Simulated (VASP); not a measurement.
# YSb (I4/mmm) in VASP: notebook

Runs on YSb. Level: PBEsol. Tasks: single point.

Everything below comes from runs of VASP 6.6.1. Logs are shortened: lines on timing, memory, paths and dates and some standing lists are left out, and cuts for length are marked.

**1. The cell of the first run**

Symmetry: I4/mmm, No. 139, tetragonal system. Conventional cell: a = 4.268 Å, b = 4.268 Å, c = 6.500 Å, α = 90.00°, β = 90.00°, γ = 90.00°. Y (site symmetry 4/mmm) has 6 Sb at 3.02 to 3.25 Å within 4.0 Å. Within 4.0 Å of Sb (site symmetry 4/mmm) lie 6 Y at 3.02 to 3.25 Å.

**2. Single point, PBEsol (strain -0.025 along x and y, +0.050 along z)**

INCAR

```
SYSTEM = YSb
PREC = Accurate
ENCUT = 520
EDIFF = 1E-7
ISMEAR = 0
SIGMA = 0.15
LREAL = .False.
LASPH = .True.
NELM = 100
ALGO = Normal
ISIF = 2
LWAVE = .False.
LCHARG = .False.
GGA = PS
NBANDS = 15
```

KPOINTS

```
Automatic mesh
0
Gamma
  14 14 14
  0 0 0
```

POSCAR

```
YSb
1.0
    0.0000000000      3.0176250000      3.2497500000
    3.0176250000      0.0000000000      3.2497500000
    3.0176250000      3.0176250000      0.0000000000
Y Sb
1 1
Direct
    0.5000000000      0.5000000000      0.5000000000
    0.0000000000      0.0000000000      0.0000000000
```

Potentials or basis: VASP PAW PBE potentials, release 64 (Y_sv, Sb).

Started as:

```
$ cat potpaw_PBE.64/Y_sv/POTCAR potpaw_PBE.64/Sb/POTCAR > POTCAR
$ mpirun -np 1 vasp_std > vasp.out
```

OUTCAR:

```text
SYSTEM = YSb
   PREC = Accurate
   ENCUT = 520
   EDIFF = 1E-7
   ISMEAR = 0
   LREAL = .False.
   LASPH = .True.
   NELM = 100
   ISIF = 2
   GGA = PS

 ion  position               nearest neighbor table
   1  0.500  0.500  0.500-   2 3.02   2 3.02   2 3.02   2 3.02   2 3.25   2 3.25
   2  0.000  0.000  0.000-   1 3.02   1 3.02   1 3.02   1 3.02   1 3.25   1 3.25

  LATTYP: Found a body centered tetragonal cell.
 ALAT       =     4.2675662012
 C/A-ratio  =     1.5229992210

  Lattice vectors:

 A1 = (  -3.0176250000,   0.0000000000,   3.2497500000)
 A2 = (   3.0176250000,   0.0000000000,   3.2497500000)
 A3 = (   0.0000000000,   3.0176250000,  -3.2497500000)

Analysis of symmetry for initial positions (statically):
=====================================================================
 Subroutine PRICEL returns:
 Original cell was already a primitive cell.

 Routine SETGRP: Setting up the symmetry group for a
 body centered tetragonal supercell.

 Subroutine GETGRP returns: Found 16 space group operations
 (whereof 16 operations were pure point group operations)
 out of a pool of 16 trial point group operations.

The static configuration has the point symmetry D_4h.

Analysis of symmetry for dynamics (positions and initial velocities):
=====================================================================
 Subroutine PRICEL returns:
 Original cell was already a primitive cell.

 Routine SETGRP: Setting up the symmetry group for a
 body centered tetragonal supercell.

 Subroutine GETGRP returns: Found 16 space group operations
 (whereof 16 operations were pure point group operations)
 out of a pool of 16 trial point group operations.

The dynamic configuration has the point symmetry D_4h.

 Subroutine INISYM returns: Found 16 space group operations
 (whereof 16 operations are pure point group operations),
 and found     1 'primitive' translations

----------------------------------------------------------------------------------------

                                     Primitive cell

  volume of cell :      59.1848

  direct lattice vectors                    reciprocal lattice vectors
     0.000000000  3.017625000  3.249750000    -0.165693219  0.165693219  0.153857989
     3.017625000  0.000000000  3.249750000     0.165693219 -0.165693219  0.153857989
     3.017625000  3.017625000  0.000000000     0.165693219  0.165693219 -0.153857989

  length of vectors
     4.434741898  4.434741898  4.267566201     0.280322611  0.280322611  0.280322611

  position of ions in fractional coordinates (direct lattice)
     0.500000000  0.500000000  0.500000000
     0.000000000  0.000000000  0.000000000

  ion indices of the primitive-cell ions
[... 84 lines left out ...]
   TEBEG  =    0.0;   TEEND  =   0.0 temperature during run
   PSTRESS=    0.0 pullay stress
   NELECT =      16.0000    total number of electrons
   NUPDOWN=      -1.0000    fix difference up-down
   EMIN   =  10.00;   EMAX   =-10.00  energy-range for DOS
   EFERMI =   0.00;   METHOD = LEGACY
   ISMEAR =     0;   SIGMA  =   0.15  broadening in eV -4-tet -1-fermi 0-gaus
   EFERMI_NEDOS =   21; number of points for ismear=-14 and -15
   IALGO  =     38    algorithm
   IMIX   =      4    mixing-type and parameters
     AMIX     =   0.40;   BMIX     =  1.00
     AMIX_MAG =   1.60;   BMIX_MAG =  1.00
  volume/ion in A,a.u.               =      29.59       199.70
  Fermi-wavevector in a.u.,A,eV,Ry     =   1.058550  2.000369 15.245707  1.120528
  Thomas-Fermi vector in A             =   2.193863
   LORBIT       =      0    0 simple, 1 ext, 2 COOP (PROOUT), +10 PAW based schemes
   GGA     = PS    functional components
   LHFCALC =     F    Hartree Fock is set to
   AEXX    =    0.0000 exact exchange contribution
   IVDW    =     0    specifies the selected vdW correction
   LEPSILON=     F    determine dielectric tensor
   LRPA    =     F    only Hartree local field effects (RPA)
 non-spin polarized calculation
 Gauss-broadening in eV      SIGMA  =   0.15
  energy-cutoff  :      520.00
  volume of cell :       59.18
 maximum number of plane-waves:      1620
 NGX is ok and might be reduce to    36
   NGX = 17   NGY = 17   NGZ = 15

 number of electron      16.0000000 magnetization

 Free energy of the ion-electron system (eV)
  ---------------------------------------------------
  ext. energy  EPLUGINS =         0.00000000
  ---------------------------------------------------
  free energy    TOTEN  =       -13.69130225 eV

  energy without entropy =      -13.68784451  energy(sigma->0) =      -13.68957338

 E-fermi :   5.0193     XC(G=0):  -9.7907

 val. band max:        4.9902564328   @ k =   0.4286  -0.0000   0.3571
 cond. band min:       5.0331598832   @ k =   0.5000   0.4286   0.0000
 fundamental gap:      0.0429034504
 Fermi energy:         5.0193260998

 k-point     1 :       0.0000    0.0000    0.0000
  band No.  band energies     occupation
      1     -37.7571      2.00000
      2     -17.7698      2.00000
      3     -17.7332      2.00000
      4     -17.7332      2.00000
      5      -4.8717      2.00000
      6       5.6645      0.00000
      7       5.7705      0.00000
      8       5.8105      0.00000
      9       5.8105      0.00000
     10       6.2514      0.00000
     11       6.2514      0.00000
     12       6.3832      0.00000
     13       6.8710      0.00000
     14       9.0992      0.00000
[... 401 lines left out ...]
      2     -17.8054      2.00000
      3     -17.7516      2.00000
      4     -17.7402      2.00000
      5      -4.2804      2.00000
      6       2.6192      2.00000
      7       3.9462      2.00000
      8       4.3967      2.00000
      9       5.9580      0.00000
     10       7.2412      0.00000
     11       7.5091      0.00000
     12       8.4934      0.00000
     13       9.4541      0.00000
     14      11.2632      0.00000
     15      11.9556      0.00000

 [... further k-points ...]
[... 5 lines left out ...]
  --------------------------------------------------------------------------------------
  -------------------------------------------------------------------------------------
  Total        0.5564389      0.5564389     -2.4355182      0.0000000      0.0000000     -0.0000000
  in kB       15.0632113     15.0632113    -65.9312745      0.0000000      0.0000000     -0.0000000
  external PRESSURE =     -11.9349506 kB  Pullay stress =       0.0000000 kB

 VOLUME and BASIS-vectors are now :
 -----------------------------------------------------------------------------
  energy-cutoff  :      520.00
  volume of cell :       59.18
      direct lattice vectors                 reciprocal lattice vectors
     0.000000000  3.017625000  3.249750000    -0.165693219  0.165693219  0.153857989
     3.017625000  0.000000000  3.249750000     0.165693219 -0.165693219  0.153857989
     3.017625000  3.017625000  0.000000000     0.165693219  0.165693219 -0.153857989

 POSITION                                       TOTAL-FORCE (eV/Angst)
 -----------------------------------------------------------------------------------
      3.01762      3.01762      3.24975         0.000000      0.000000      0.000000
      0.00000      0.00000      0.00000        -0.000000     -0.000000      0.000000
 -----------------------------------------------------------------------------------
    total drift:                                0.000000      0.000000      0.000000

  FREE ENERGIE OF THE ION-ELECTRON SYSTEM (eV)
  ---------------------------------------------------
  free  energy   TOTEN  =       -13.6913022536 eV

  energy  without entropy=      -13.6878445069  energy(sigma->0) =      -13.68957338
```

Run time: 99 s. Hardware: 1 thread of Intel Xeon 6975P-C (Granite Rapids), shared host; peak memory 0.41 GiB.

Results:

```yaml
Free_energy: -13.6913 eV
Pressure: -1.2 GPa
Band_gap_on_the_k_mesh: zero (band 8 reaches 5.81 eV, above the bottom of band 9 at 4.54 eV)
```

Caveat: the cell differs from its parent crystal (strain -0.025 along x and y, +0.050 along z); the PAW data sets were made with another functional, which shifts forces and pressure a little; spin-orbit coupling is left out, which moves the levels of the heavy elements.

**3. Single point, PBEsol (strain +0.025 along x and y, -0.050 along z)**

INCAR

```
SYSTEM = YSb
  PREC = Accurate
  ENCUT = 520
  EDIFF = 1E-6
  ISMEAR = 0
  SIGMA = 0.15
  LREAL = .FALSE.
  LASPH = .TRUE.
  NELM = 100
  ALGO = Normal
  ISIF = 2
  LWAVE = .FALSE.
  LCHARG = .FALSE.
  GGA = PS
  NBANDS = 15
```

KPOINTS

```
regular mesh
0
G
  14 14 14
  0 0 0
```

POSCAR

```
YSb
1.0
    0.0000000000      3.1723750000      2.9402500000
    3.1723750000      0.0000000000      2.9402500000
    3.1723750000      3.1723750000      0.0000000000
Y Sb
1 1
Direct
    0.5000000000      0.5000000000      0.5000000000
    0.0000000000      0.0000000000      0.0000000000
```

Potentials or basis: VASP PAW PBE potentials, release 64 (Y_sv, Sb).

Started as:

```
$ cat potpaw_PBE.64/Y_sv/POTCAR potpaw_PBE.64/Sb/POTCAR > POTCAR
$ mpirun -np 1 vasp_std > vasp.out
```

OUTCAR:

```text
SYSTEM = YSb
   PREC = Accurate
   ENCUT = 520
   EDIFF = 1E-6
   ISMEAR = 0
   LREAL = .FALSE.
   LASPH = .TRUE.
   NELM = 100
   ISIF = 2
   GGA = PS

 ion  position               nearest neighbor table
   1  0.500  0.500  0.500-   2 2.94   2 2.94   2 3.17   2 3.17   2 3.17   2 3.17
   2  0.000  0.000  0.000-   1 2.94   1 2.94   1 3.17   1 3.17   1 3.17   1 3.17

  LATTYP: Found a body centered tetragonal cell.
 ALAT       =     4.4864157499
 C/A-ratio  =     1.3107345212

  Lattice vectors:

 A1 = (   0.0000000000,  -3.1723750000,  -2.9402500000)
 A2 = (   0.0000000000,   3.1723750000,  -2.9402500000)
 A3 = (   3.1723750000,   0.0000000000,   2.9402500000)

Analysis of symmetry for initial positions (statically):
=====================================================================
 Subroutine PRICEL returns:
 Original cell was already a primitive cell.

 Routine SETGRP: Setting up the symmetry group for a
 body centered tetragonal supercell.

 Subroutine GETGRP returns: Found 16 space group operations
 (whereof 16 operations were pure point group operations)
 out of a pool of 16 trial point group operations.

The static configuration has the point symmetry D_4h.

Analysis of symmetry for dynamics (positions and initial velocities):
=====================================================================
 Subroutine PRICEL returns:
 Original cell was already a primitive cell.

 Routine SETGRP: Setting up the symmetry group for a
 body centered tetragonal supercell.

 Subroutine GETGRP returns: Found 16 space group operations
 (whereof 16 operations were pure point group operations)
 out of a pool of 16 trial point group operations.

The dynamic configuration has the point symmetry D_4h.

 Subroutine INISYM returns: Found 16 space group operations
 (whereof 16 operations are pure point group operations),
 and found     1 'primitive' translations

----------------------------------------------------------------------------------------

                                     Primitive cell

  volume of cell :      59.1811

[... 114 lines left out ...]
   LHFCALC =     F    Hartree Fock is set to
   AEXX    =    0.0000 exact exchange contribution
   IVDW    =     0    specifies the selected vdW correction
   LEPSILON=     F    determine dielectric tensor
   LRPA    =     F    only Hartree local field effects (RPA)
 non-spin polarized calculation
 Gauss-broadening in eV      SIGMA  =   0.15
  energy-cutoff  :      520.00
  volume of cell :       59.18
 maximum number of plane-waves:      1611
   NGX = 17   NGY = 17   NGZ = 17

 number of electron      15.9999999 magnetization

 Free energy of the ion-electron system (eV)
  ---------------------------------------------------
  ext. energy  EPLUGINS =         0.00000000
  ---------------------------------------------------
  free energy    TOTEN  =       -13.66968977 eV

  energy without entropy =      -13.66591202  energy(sigma->0) =      -13.66780089

 E-fermi :   5.0271     XC(G=0):  -9.7906

 val. band max:        5.0209501610   @ k =   0.1429   0.0000   0.0714
 cond. band min:       5.0460647985   @ k =   0.1429   0.0000   0.1429
 fundamental gap:      0.0251146376
 Fermi energy:         5.0271370923

 k-point     1 :       0.0000    0.0000    0.0000
  band No.  band energies     occupation
      1     -37.7556      2.00000
      2     -17.7500      2.00000
      3     -17.7500      2.00000
      4     -17.7352      2.00000
      5      -4.8718      2.00000
      6       5.7117      0.00000
      7       5.7117      0.00000
      8       5.8763      0.00000
      9       5.9300      0.00000
     10       5.9300      0.00000
     11       6.4184      0.00000
     12       6.5292      0.00000
     13       6.6634      0.00000
     14       9.1693      0.00000
[... 401 lines left out ...]
      2     -17.7954      2.00000
      3     -17.7651      2.00000
      4     -17.7492      2.00000
      5      -4.0859      2.00000
      6       2.4264      2.00000
      7       3.7814      2.00000
      8       3.9978      2.00000
      9       5.9801      0.00000
     10       7.1369      0.00000
     11       7.5839      0.00000
     12       8.6625      0.00000
     13       9.0462      0.00000
     14      11.8374      0.00000
     15      13.1284      0.00000

 [... further k-points ...]
[... 5 lines left out ...]
  --------------------------------------------------------------------------------------
  -------------------------------------------------------------------------------------
  Total       -1.7594085     -1.7594085      2.3563072      0.0000000      0.0000000      0.0000000
  in kB      -47.6314690    -47.6314690     63.7909705      0.0000000      0.0000000      0.0000000
  external PRESSURE =     -10.4906558 kB  Pullay stress =       0.0000000 kB

 VOLUME and BASIS-vectors are now :
 -----------------------------------------------------------------------------
  energy-cutoff  :      520.00
  volume of cell :       59.18
      direct lattice vectors                 reciprocal lattice vectors
     0.000000000  3.172375000  2.940250000    -0.157610623  0.157610623  0.170053567
     3.172375000  0.000000000  2.940250000     0.157610623 -0.157610623  0.170053567
     3.172375000  3.172375000  0.000000000     0.157610623  0.157610623 -0.170053567

 POSITION                                       TOTAL-FORCE (eV/Angst)
 -----------------------------------------------------------------------------------
      3.17238      3.17238      2.94025        -0.000000     -0.000000     -0.000000
      0.00000      0.00000      0.00000         0.000000      0.000000      0.000000
 -----------------------------------------------------------------------------------
    total drift:                                0.000000     -0.000000      0.000000

  FREE ENERGIE OF THE ION-ELECTRON SYSTEM (eV)
  ---------------------------------------------------
  free  energy   TOTEN  =       -13.6696897684 eV

  energy  without entropy=      -13.6659120193  energy(sigma->0) =      -13.66780089
```

OSZICAR:

```text
N       E                     dE             d eps       ncg     rms          rms(c)
DAV:   1     0.534113917062E+02    0.53411E+02   -0.69222E+03  7328   0.924E+02
DAV:   2    -0.102985118782E+02   -0.63710E+02   -0.60176E+02  9907   0.208E+02
DAV:   3    -0.143884319256E+02   -0.40899E+01   -0.40384E+01 12369   0.367E+01
DAV:   4    -0.145029917189E+02   -0.11456E+00   -0.11452E+00  9211   0.546E+00
DAV:   5    -0.145049171099E+02   -0.19254E-02   -0.19253E-02 10401   0.663E-01    0.258E+01
DAV:   6    -0.137521920100E+02    0.75273E+00   -0.87331E-01  8203   0.546E+00    0.185E+01
DAV:   7    -0.136990057623E+02    0.53186E-01   -0.58786E-01 10065   0.453E+00    0.384E+00
DAV:   8    -0.136719206102E+02    0.27085E-01   -0.16196E-01  8104   0.251E+00    0.506E-01
DAV:   9    -0.136696467026E+02    0.22739E-02   -0.11204E-02  8272   0.743E-01    0.236E-01
DAV:  10    -0.136696801931E+02   -0.33490E-04   -0.52544E-04  9617   0.171E-01    0.231E-01
DAV:  11    -0.136696944626E+02   -0.14269E-04   -0.10116E-04  9155   0.898E-02    0.109E-01
DAV:  12    -0.136696908125E+02    0.36501E-05   -0.49892E-06  9119   0.199E-02    0.128E-02
DAV:  13    -0.136696898086E+02    0.10039E-05   -0.16545E-06  9388   0.676E-03    0.432E-03
DAV:  14    -0.136696897684E+02    0.40180E-07   -0.13684E-07  4598   0.230E-03
   1 F= -.13669690E+02 E0= -.13667801E+02  d E =-.377775E-02
```

stdout:

```text
POSCAR found type information on POSCAR Y Sb
 POSCAR found :  2 types and       2 ions
 scaLAPACK will be used
 -----------------------------------------------------------------------------
|                                                                             |
|                                                                             |
|     You enforced a specific xc type in the INCAR file but a different       |
|     I HOPE YOU KNOW WHAT YOU ARE DOING!                                     |
|                                                                             |
 -----------------------------------------------------------------------------

 LDA part: xc-table for (Slater+PW92), standard interpolation
 POSCAR, INCAR and KPOINTS ok, starting setup
 FFT: planning ... GRIDC
 FFT: planning ... GRID_SOFT
 FFT: planning ... GRID
 WAVECAR not read
 entering main loop
```

Run time: 88 s. Hardware: 1 thread of Intel Xeon 6975P-C (Granite Rapids), shared host; peak memory 0.38 GiB.

What came out:

| Property | Result |
| --- | --- |
| Free energy | -13.6697 eV |
| Pressure | -1.0 GPa |
| Band gap on the k mesh | zero (band 8 reaches 5.88 eV, above the bottom of band 9 at 4.51 eV) |

Stress tensor (GPa, compression positive):
```
-4.76  0.00  0.00
 0.00 -4.76  0.00
 0.00  0.00  6.38
```

Levels at points of the mesh, in eV from the Fermi level:
```csv
k point,band 4,band 5,band 6,band 7,band 8,band 9,band 10,band 11,band 12,band 13
"(0.00, 0.00, 0.00)",-22.76,-9.90,0.68,0.68,0.85,0.90,0.90,1.39,1.50,1.64
"(0.50, 0.00, 0.00)",-22.76,-8.40,-4.24,-1.86,-1.80,2.76,2.99,3.15,3.26,5.64
"(0.50, 0.50, 0.00)",-22.82,-8.64,-2.63,-1.02,-1.02,-0.51,2.61,2.79,3.48,3.48
"(0.50, 0.00, 0.50)",-22.80,-8.79,-3.04,-0.63,-0.55,-0.48,2.30,3.03,3.38,3.64
```

Caveat: the cell differs from its parent crystal (strain +0.025 along x and y, -0.050 along z); the PAW data sets were made with another functional, which shifts forces and pressure a little; spin-orbit coupling is left out, which moves the levels of the heavy elements.

(Part 1 of 2 ends here.)
